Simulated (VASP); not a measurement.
# CaGa2 (P6_3/mmc) in VASP: notebook, part 3 of 4

VASP 6.6.1. Earlier steps stand in the parts before.

### 4 Single point, r2SCAN+D3(BJ)

This run uses another cell than the first one, of 21.26 Å³/atom.

Contents of POSCAR:

```
CaGa2
1.0
    4.4580237762      0.0000000000      0.0000000000
   -2.2290118881      3.8607620740      0.0000000000
    0.0000000000      0.0000000000      7.4122079145
Ca Ga
2 4
Direct
    0.0000000000      0.0000000000      0.2500000000
    0.0000000000      0.0000000000      0.7500000000
    0.3333333333      0.6666666667      0.0425260000
    0.6666666667      0.3333333333      0.5425260000
    0.6666666667      0.3333333333      0.9574740000
    0.3333333333      0.6666666667      0.4574740000
```

Contents of INCAR.step1:

```
  PREC = Accurate
  ENCUT = 520
  ISMEAR = 1
  SIGMA = 0.1
  LREAL = False
  LASPH = True
  NELM = 60
  NBANDS = 45
  GGA = PE
  ALGO = Normal
  EDIFF = 1E-4
  LWAVE = True
  LCHARG = False
```

Contents of INCAR.step2:

```
  PREC = Accurate
  ENCUT = 520
  EDIFF = 1E-7
  ISMEAR = 1
  SIGMA = 0.1
  LREAL = False
  LASPH = True
  NELM = 60
  ALGO = Normal
  ISIF = 2
  LWAVE = False
  LCHARG = False
  METAGGA = R2SCAN
  LMIXTAU = True
  IVDW = 12
  VDW_S6 = 1.0
  VDW_S8 = 0.78981345
  VDW_A1 = 0.49484001
  VDW_A2 = 5.73083694
  NBANDS = 45
  ISTART = 1
```

Contents of KPOINTS:

```
regular mesh
0
Gamma
  6 6 3
```

Potentials or basis: VASP PAW PBE potentials, release 64 (Ca_sv, Ga_d).

On the command line:

```bash
$ cat potpaw_PBE.64/Ca_sv/POTCAR potpaw_PBE.64/Ga_d/POTCAR > POTCAR
$ cp INCAR.step1 INCAR
$ mpirun -np 1 vasp_std > vasp.out
$ cp INCAR.step2 INCAR
$ mpirun -np 1 vasp_std > vasp.out
```

OUTCAR:

```text
PREC = Accurate
   ENCUT = 520
   EDIFF = 1E-7
   ISMEAR = 1
   LREAL = False
   LASPH = True
   NELM = 60
   ISIF = 2
   METAGGA = R2SCAN
   IVDW = 12
   ISTART = 1
 IVDW          = 12

 ion  position               nearest neighbor table
   1  0.000  0.000  0.250-   3 3.00   6 3.00   3 3.00   6 3.00   3 3.00   6 3.00
   2  0.000  0.000  0.750-   4 3.00   5 3.00   4 3.00   5 3.00   4 3.00   5 3.00
   3  0.333  0.667  0.043-   5 2.65   5 2.65   5 2.65   1 3.00   1 3.00   1 3.00
   4  0.667  0.333  0.543-   6 2.65   6 2.65   6 2.65   2 3.00   2 3.00   2 3.00
   5  0.667  0.333  0.957-   3 2.65   3 2.65   3 2.65   2 3.00   2 3.00   2 3.00
   6  0.333  0.667  0.457-   4 2.65   4 2.65   4 2.65   1 3.00   1 3.00   1 3.00

  LATTYP: Found a hexagonal cell.
 ALAT       =     4.4580237762
 C/A-ratio  =     1.6626667525

  Lattice vectors:

 A1 = (   4.4580237762,   0.0000000000,   0.0000000000)
 A2 = (  -2.2290118881,   3.8607620740,   0.0000000000)
 A3 = (   0.0000000000,   0.0000000000,   7.4122079145)

Analysis of symmetry for initial positions (statically):
=====================================================================
 Subroutine PRICEL returns:
 Original cell was already a primitive cell.

 Routine SETGRP: Setting up the symmetry group for a
 hexagonal supercell.

 Subroutine GETGRP returns: Found 24 space group operations
 (whereof 12 operations were pure point group operations)
 out of a pool of 24 trial point group operations.

The static configuration has the point symmetry D_3d.
 The point group associated with its full space group is D_6h.

Analysis of symmetry for dynamics (positions and initial velocities):
=====================================================================
 Subroutine PRICEL returns:
 Original cell was already a primitive cell.

 Routine SETGRP: Setting up the symmetry group for a
 hexagonal supercell.

 Subroutine GETGRP returns: Found 24 space group operations
[... 123 lines left out ...]
  Fermi-wavevector in a.u.,A,eV,Ry     =   1.352897  2.556604 24.903147  1.830330
  Thomas-Fermi vector in A             =   2.480197
   LORBIT       =      0    0 simple, 1 ext, 2 COOP (PROOUT), +10 PAW based schemes
   METAGGA = R2SCAN    functional components
   LHFCALC =     F    Hartree Fock is set to
   AEXX    =    0.0000 exact exchange contribution
   IVDW    =    12    specifies the selected vdW correction
   LEPSILON=     F    determine dielectric tensor
   LRPA    =     F    only Hartree local field effects (RPA)
 non-spin polarized calculation
 Methfessel and Paxton  Order N= 1 SIGMA  =   0.10
  energy-cutoff  :      520.00
  volume of cell :      127.57
 maximum number of plane-waves:      3454
 NGX is ok and might be reduce to    36
   NGX = 17   NGY = 17   NGZ = 27

 number of electron      72.0000025 magnetization

 Free energy of the ion-electron system (eV)
  ---------------------------------------------------
  ext. energy  EPLUGINS =         0.00000000
  ---------------------------------------------------
  free energy    TOTEN  =       -63.38884741 eV

  energy without entropy =      -63.39054334  energy(sigma->0) =      -63.38941272

 E-fermi :   5.0237     XC(G=0): -11.0762

 val. band max:        4.7830178703   @ k =   0.5000   0.0000   0.0000
 cond. band min:       5.0248157180   @ k =   0.0000   0.0000   0.0000
 fundamental gap:      0.2417978477
 Fermi energy:         5.0236942396

 k-point     1 :       0.0000    0.0000    0.0000
  band No.  band energies     occupation
      1     -37.9832      2.00000
      2     -37.9729      2.00000
      3     -18.2805      2.00000
      4     -18.1470      2.00000
      5     -18.1470      2.00000
      6     -18.1288      2.00000
[... 661 lines left out ...]
     44       9.1605      0.00000
     45       9.7030      0.00000

------------------------ aborting loop because EDIFF is reached ----------------------------------------

 Edisp (eV)   -0.92402

 E8    (eV) :    -0.3581

  FORCE on cell =-STRESS in cart. coord.  units (eV):
  Direction    XX          YY          ZZ          XY          YZ          ZX
  --------------------------------------------------------------------------------------
  -------------------------------------------------------------------------------------
  Total      -1.38046    -1.38046    -1.40654     0.00000     0.00000     0.00000
  in kB     -17.33695   -17.33695   -17.66438     0.00000     0.00000     0.00000
  external pressure =      -17.45 kB  Pullay stress =        0.00 kB

 VOLUME and BASIS-vectors are now :
 -----------------------------------------------------------------------------
  energy-cutoff  :      520.00
  volume of cell :      127.57
      direct lattice vectors                 reciprocal lattice vectors
     4.458023776  0.000000000  0.000000000     0.224314640  0.129508110  0.000000000
    -2.229011888  3.860762074  0.000000000     0.000000000  0.259016220  0.000000000
     0.000000000  0.000000000  7.412207914     0.000000000  0.000000000  0.134912567

 POSITION                                       TOTAL-FORCE (eV/Angst)
 -----------------------------------------------------------------------------------
      0.00000      0.00000      1.85305         0.000000      0.000000     -0.000000
      0.00000      0.00000      5.55916        -0.000000     -0.000000      0.000000
     -0.00000      2.57384      0.31521        -0.000000      0.000000      0.057885
      2.22901      1.28692      4.02132         0.000000     -0.000000      0.057885
      2.22901      1.28692      7.09700         0.000000      0.000000     -0.057885
     -0.00000      2.57384      3.39089         0.000000      0.000000     -0.057885
 -----------------------------------------------------------------------------------
    total drift:                                0.000000     -0.000000      0.000000

  FREE ENERGIE OF THE ION-ELECTRON SYSTEM (eV)
  ---------------------------------------------------
  free  energy   TOTEN  =       -64.3128719215 eV

  energy  without entropy=      -64.3145678497  energy(sigma->0) =      -64.31343723
```

OUTCAR.step1:

```text
PREC = Accurate
   ENCUT = 520
   ISMEAR = 1
   LREAL = False
   LASPH = True
[... 898 lines left out ...]
     -0.00000      2.57384      0.31521         0.000000     -0.000000      0.024294
      2.22901      1.28692      4.02132        -0.000000      0.000000      0.024294
      2.22901      1.28692      7.09700        -0.000000      0.000000     -0.024294
     -0.00000      2.57384      3.39089         0.000000     -0.000000     -0.024294
 -----------------------------------------------------------------------------------
    total drift:                                0.000000     -0.000000      0.000000

  FREE ENERGIE OF THE ION-ELECTRON SYSTEM (eV)
  ---------------------------------------------------
  free  energy   TOTEN  =       -18.5597625551 eV

  energy  without entropy=      -18.5615836494  energy(sigma->0) =      -18.56036959
```

OSZICAR.step1:

```text
N       E                     dE             d eps       ncg     rms          rms(c)
DAV:   1     0.723319088813E+03    0.72332E+03   -0.34466E+04  1273   0.260E+03
DAV:   2     0.811536955033E+02   -0.64217E+03   -0.62616E+03  1300   0.640E+02
DAV:   3    -0.104859867161E+02   -0.91640E+02   -0.89806E+02  1478   0.191E+02
DAV:   4    -0.183149786188E+02   -0.78290E+01   -0.77770E+01  1918   0.443E+01
DAV:   5    -0.188175268824E+02   -0.50255E+00   -0.50074E+00  1953   0.875E+00    0.562E+00
DAV:   6    -0.186076548878E+02    0.20987E+00   -0.74485E-01  1950   0.751E+00    0.310E+00
DAV:   7    -0.185627175145E+02    0.44937E-01   -0.15115E-01  1663   0.287E+00    0.660E-01
DAV:   8    -0.185593261161E+02    0.33914E-02   -0.38333E-02  1798   0.150E+00    0.177E-01
DAV:   9    -0.185596034198E+02   -0.27730E-03   -0.33522E-03  1939   0.409E-01    0.753E-02
DAV:  10    -0.185597609496E+02   -0.15753E-03   -0.43141E-04  1273   0.112E-01    0.122E-02
DAV:  11    -0.185597625551E+02   -0.16054E-05   -0.57275E-05   848   0.616E-02
   1 F= -.18559763E+02 E0= -.18560370E+02  d E =0.182109E-02
```

Wall time 14 min (1 thread of Oxide Virtual Turin-like, shared host); peak memory 0.28 GiB.

Results:

```yaml
Free_energy: -64.3129 eV
Pressure: -1.7 GPa
Largest_force: 0.058 eV/Å
Band_gap_on_the_k_mesh: zero (bands 36 and 37 overlap by 0.83 eV)
Dispersion_energy_per_atom: -0.154 eV
```

Forces on the atoms (eV/Å):
```
Ca   0.000  0.000  0.000
Ca   0.000  0.000  0.000
Ga   0.000  0.000  0.058
Ga   0.000  0.000  0.058
Ga   0.000  0.000 -0.058
Ga   0.000  0.000 -0.058
```

Levels at points of the mesh, in eV from the Fermi level:
```
           k point  band 34  band 35  band 36  band 37  band 38  band 39
(0.00, 0.00, 0.00)     0.00     0.37     0.58     0.58     0.72     0.99
(0.50, 0.00, 0.00)    -1.98    -1.98    -1.90    -0.24     1.06     2.14
```

Caveat: the PAW data sets were made with another functional, which shifts forces and pressure a little.

### 5 Single point, r2SCAN+D3(BJ)

This run uses another cell than the first one, of 21.89 Å³/atom.

Edit POSCAR of step 4 so:

```diff
@@ -2,5 +2,5 @@
 1.0
-    4.4580237762      0.0000000000      0.0000000000
-   -2.2290118881      3.8607620740      0.0000000000
-    0.0000000000      0.0000000000      7.4122079145
+    4.5017326789      0.0000000000      0.0000000000
+   -2.2508663395      3.8986150964      0.0000000000
+    0.0000000000      0.0000000000      7.4848812539
 Ca Ga
```

Contents of INCAR.step1:

```
ALGO = Normal ; EDIFF = 1E-4
ENCUT = 520 ; GGA = PE
ISMEAR = 1 ; LASPH = True
LCHARG = False ; LREAL = False
LWAVE = True ; NBANDS = 45
NELM = 100 ; PREC = Accurate
SIGMA = 0.1
```

Contents of INCAR.step2:

```
ALGO = Normal ; EDIFF = 1E-6
ENCUT = 520 ; ISIF = 2
ISMEAR = 1 ; ISTART = 1
IVDW = 12 ; LASPH = True
LCHARG = False ; LMIXTAU = True
LREAL = False ; LWAVE = False
METAGGA = R2SCAN ; NBANDS = 45
NELM = 100 ; PREC = Accurate
SIGMA = 0.1 ; VDW_A1 = 0.49484001
VDW_A2 = 5.73083694 ; VDW_S6 = 1.0
VDW_S8 = 0.78981345
```

Contents of KPOINTS:

```
k-points
0
Gamma
  6 6 3
```

Potentials or basis: VASP PAW PBE potentials, release 64 (Ca_sv, Ga_d).

On the command line:

```bash
$ cat potpaw_PBE.64/Ca_sv/POTCAR potpaw_PBE.64/Ga_d/POTCAR > POTCAR
$ cp INCAR.step1 INCAR
$ mpirun -np 1 vasp_std > vasp.out
$ cp INCAR.step2 INCAR
$ mpirun -np 1 vasp_std > vasp.out
```

OUTCAR:

```text
EDIFF = 1E-6
   ENCUT = 520
   ISIF = 2
   ISMEAR = 1
   ISTART = 1
   IVDW = 12
   LASPH = True
   LREAL = False
   METAGGA = R2SCAN
   NELM = 100
   PREC = Accurate
 IVDW          = 12

 ion  position               nearest neighbor table
   1  0.000  0.000  0.250-   3 3.03   6 3.03   3 3.03   6 3.03   3 3.03   6 3.03
   2  0.000  0.000  0.750-   4 3.03   5 3.03   4 3.03   5 3.03   4 3.03   5 3.03
   3  0.333  0.667  0.043-   5 2.68   5 2.68   5 2.68   1 3.03   1 3.03   1 3.03
   4  0.667  0.333  0.543-   6 2.68   6 2.68   6 2.68   2 3.03   2 3.03   2 3.03
   5  0.667  0.333  0.957-   3 2.68   3 2.68   3 2.68   2 3.03   2 3.03   2 3.03
   6  0.333  0.667  0.457-   4 2.68   4 2.68   4 2.68   1 3.03   1 3.03   1 3.03

  LATTYP: Found a hexagonal cell.
 ALAT       =     4.5017326789
 C/A-ratio  =     1.6626667525

  Lattice vectors:

 A1 = (   4.5017326789,   0.0000000000,   0.0000000000)
 A2 = (  -2.2508663395,   3.8986150964,   0.0000000000)
 A3 = (   0.0000000000,   0.0000000000,   7.4848812539)

Analysis of symmetry for initial positions (statically):
[... 177 lines left out ...]
 fundamental gap:      0.1275297800
 Fermi energy:         4.6588799649

 k-point     1 :       0.0000    0.0000    0.0000
  band No.  band energies     occupation
      1     -38.2754      2.00000
      2     -38.2664      2.00000
      3     -18.5524      2.00000
      4     -18.4306      2.00000
      5     -18.4306      2.00000
      6     -18.4146      2.00000
[... 661 lines left out ...]
     44       8.8439      0.00000
     45       9.3983      0.00000

------------------------ aborting loop because EDIFF is reached ----------------------------------------

 Edisp (eV)   -0.89684

 E8    (eV) :    -0.3476

  FORCE on cell =-STRESS in cart. coord.  units (eV):
  Direction    XX          YY          ZZ          XY          YZ          ZX
  --------------------------------------------------------------------------------------
  -------------------------------------------------------------------------------------
  Total      -2.83725    -2.83725    -2.28110     0.00000     0.00000     0.00000
  in kB     -34.60456   -34.60456   -27.82144     0.00000     0.00000     0.00000
  external pressure =      -32.34 kB  Pullay stress =        0.00 kB

 VOLUME and BASIS-vectors are now :
 -----------------------------------------------------------------------------
  energy-cutoff  :      520.00
  volume of cell :      131.36
      direct lattice vectors                 reciprocal lattice vectors
     4.501732679  0.000000000  0.000000000     0.222136691  0.128250670  0.000000000
    -2.250866339  3.898615096  0.000000000     0.000000000  0.256501341  0.000000000
     0.000000000  0.000000000  7.484881254     0.000000000  0.000000000  0.133602654

 POSITION                                       TOTAL-FORCE (eV/Angst)
 -----------------------------------------------------------------------------------
      0.00000      0.00000      1.87122         0.000000      0.000000     -0.000000
      0.00000      0.00000      5.61366         0.000000     -0.000000      0.000000
     -0.00000      2.59908      0.31830        -0.000000     -0.000000      0.065659
      2.25087      1.29954      4.06074         0.000000      0.000000      0.065659
      2.25087      1.29954      7.16658         0.000000      0.000000     -0.065659
     -0.00000      2.59908      3.42414        -0.000000     -0.000000     -0.065659
 -----------------------------------------------------------------------------------
    total drift:                                0.000000     -0.000000      0.000000

  FREE ENERGIE OF THE ION-ELECTRON SYSTEM (eV)
  ---------------------------------------------------
  free  energy   TOTEN  =       -64.2530810666 eV

  energy  without entropy=      -64.2538338912  energy(sigma->0) =      -64.25333201
```

Wall time 17 min (1 thread of Oxide Virtual Turin-like, shared host); peak memory 0.28 GiB.

What came out:

- Free energy: -64.2531 eV
- Pressure: -3.2 GPa
- Largest force: 0.066 eV/Å
- Band gap on the k mesh: zero (bands 36 and 37 overlap by 0.76 eV)
- Dispersion energy per atom: -0.149 eV

Forces on the atoms (eV/Å):
```
Ca   0.000  0.000  0.000
Ca   0.000  0.000  0.000
Ga   0.000  0.000  0.066
Ga   0.000  0.000  0.066
Ga   0.000  0.000 -0.066
Ga   0.000  0.000 -0.066
```

Stress tensor (GPa, compression positive):
```
-3.46  0.00  0.00
 0.00 -3.46  0.00
 0.00  0.00 -2.78
```

Levels at points of the mesh, in eV from the Fermi level:
```
           k point  band 32  band 33  band 34  band 35  band 36  band 37  band 38  band 39  band 40  band 41
(0.00, 0.00, 0.00)    -1.20    -1.20     0.05     0.55     0.67     0.72     0.72     1.15     1.15     1.91
(0.50, 0.00, 0.00)    -5.06    -2.68    -1.79    -1.76    -1.69    -0.09     1.15     2.23     3.33     3.45
```

Caveat: the cell stands under tension; the PAW data sets were made with another functional, which shifts forces and pressure a little.

(Part 3 of 4 ends here.)
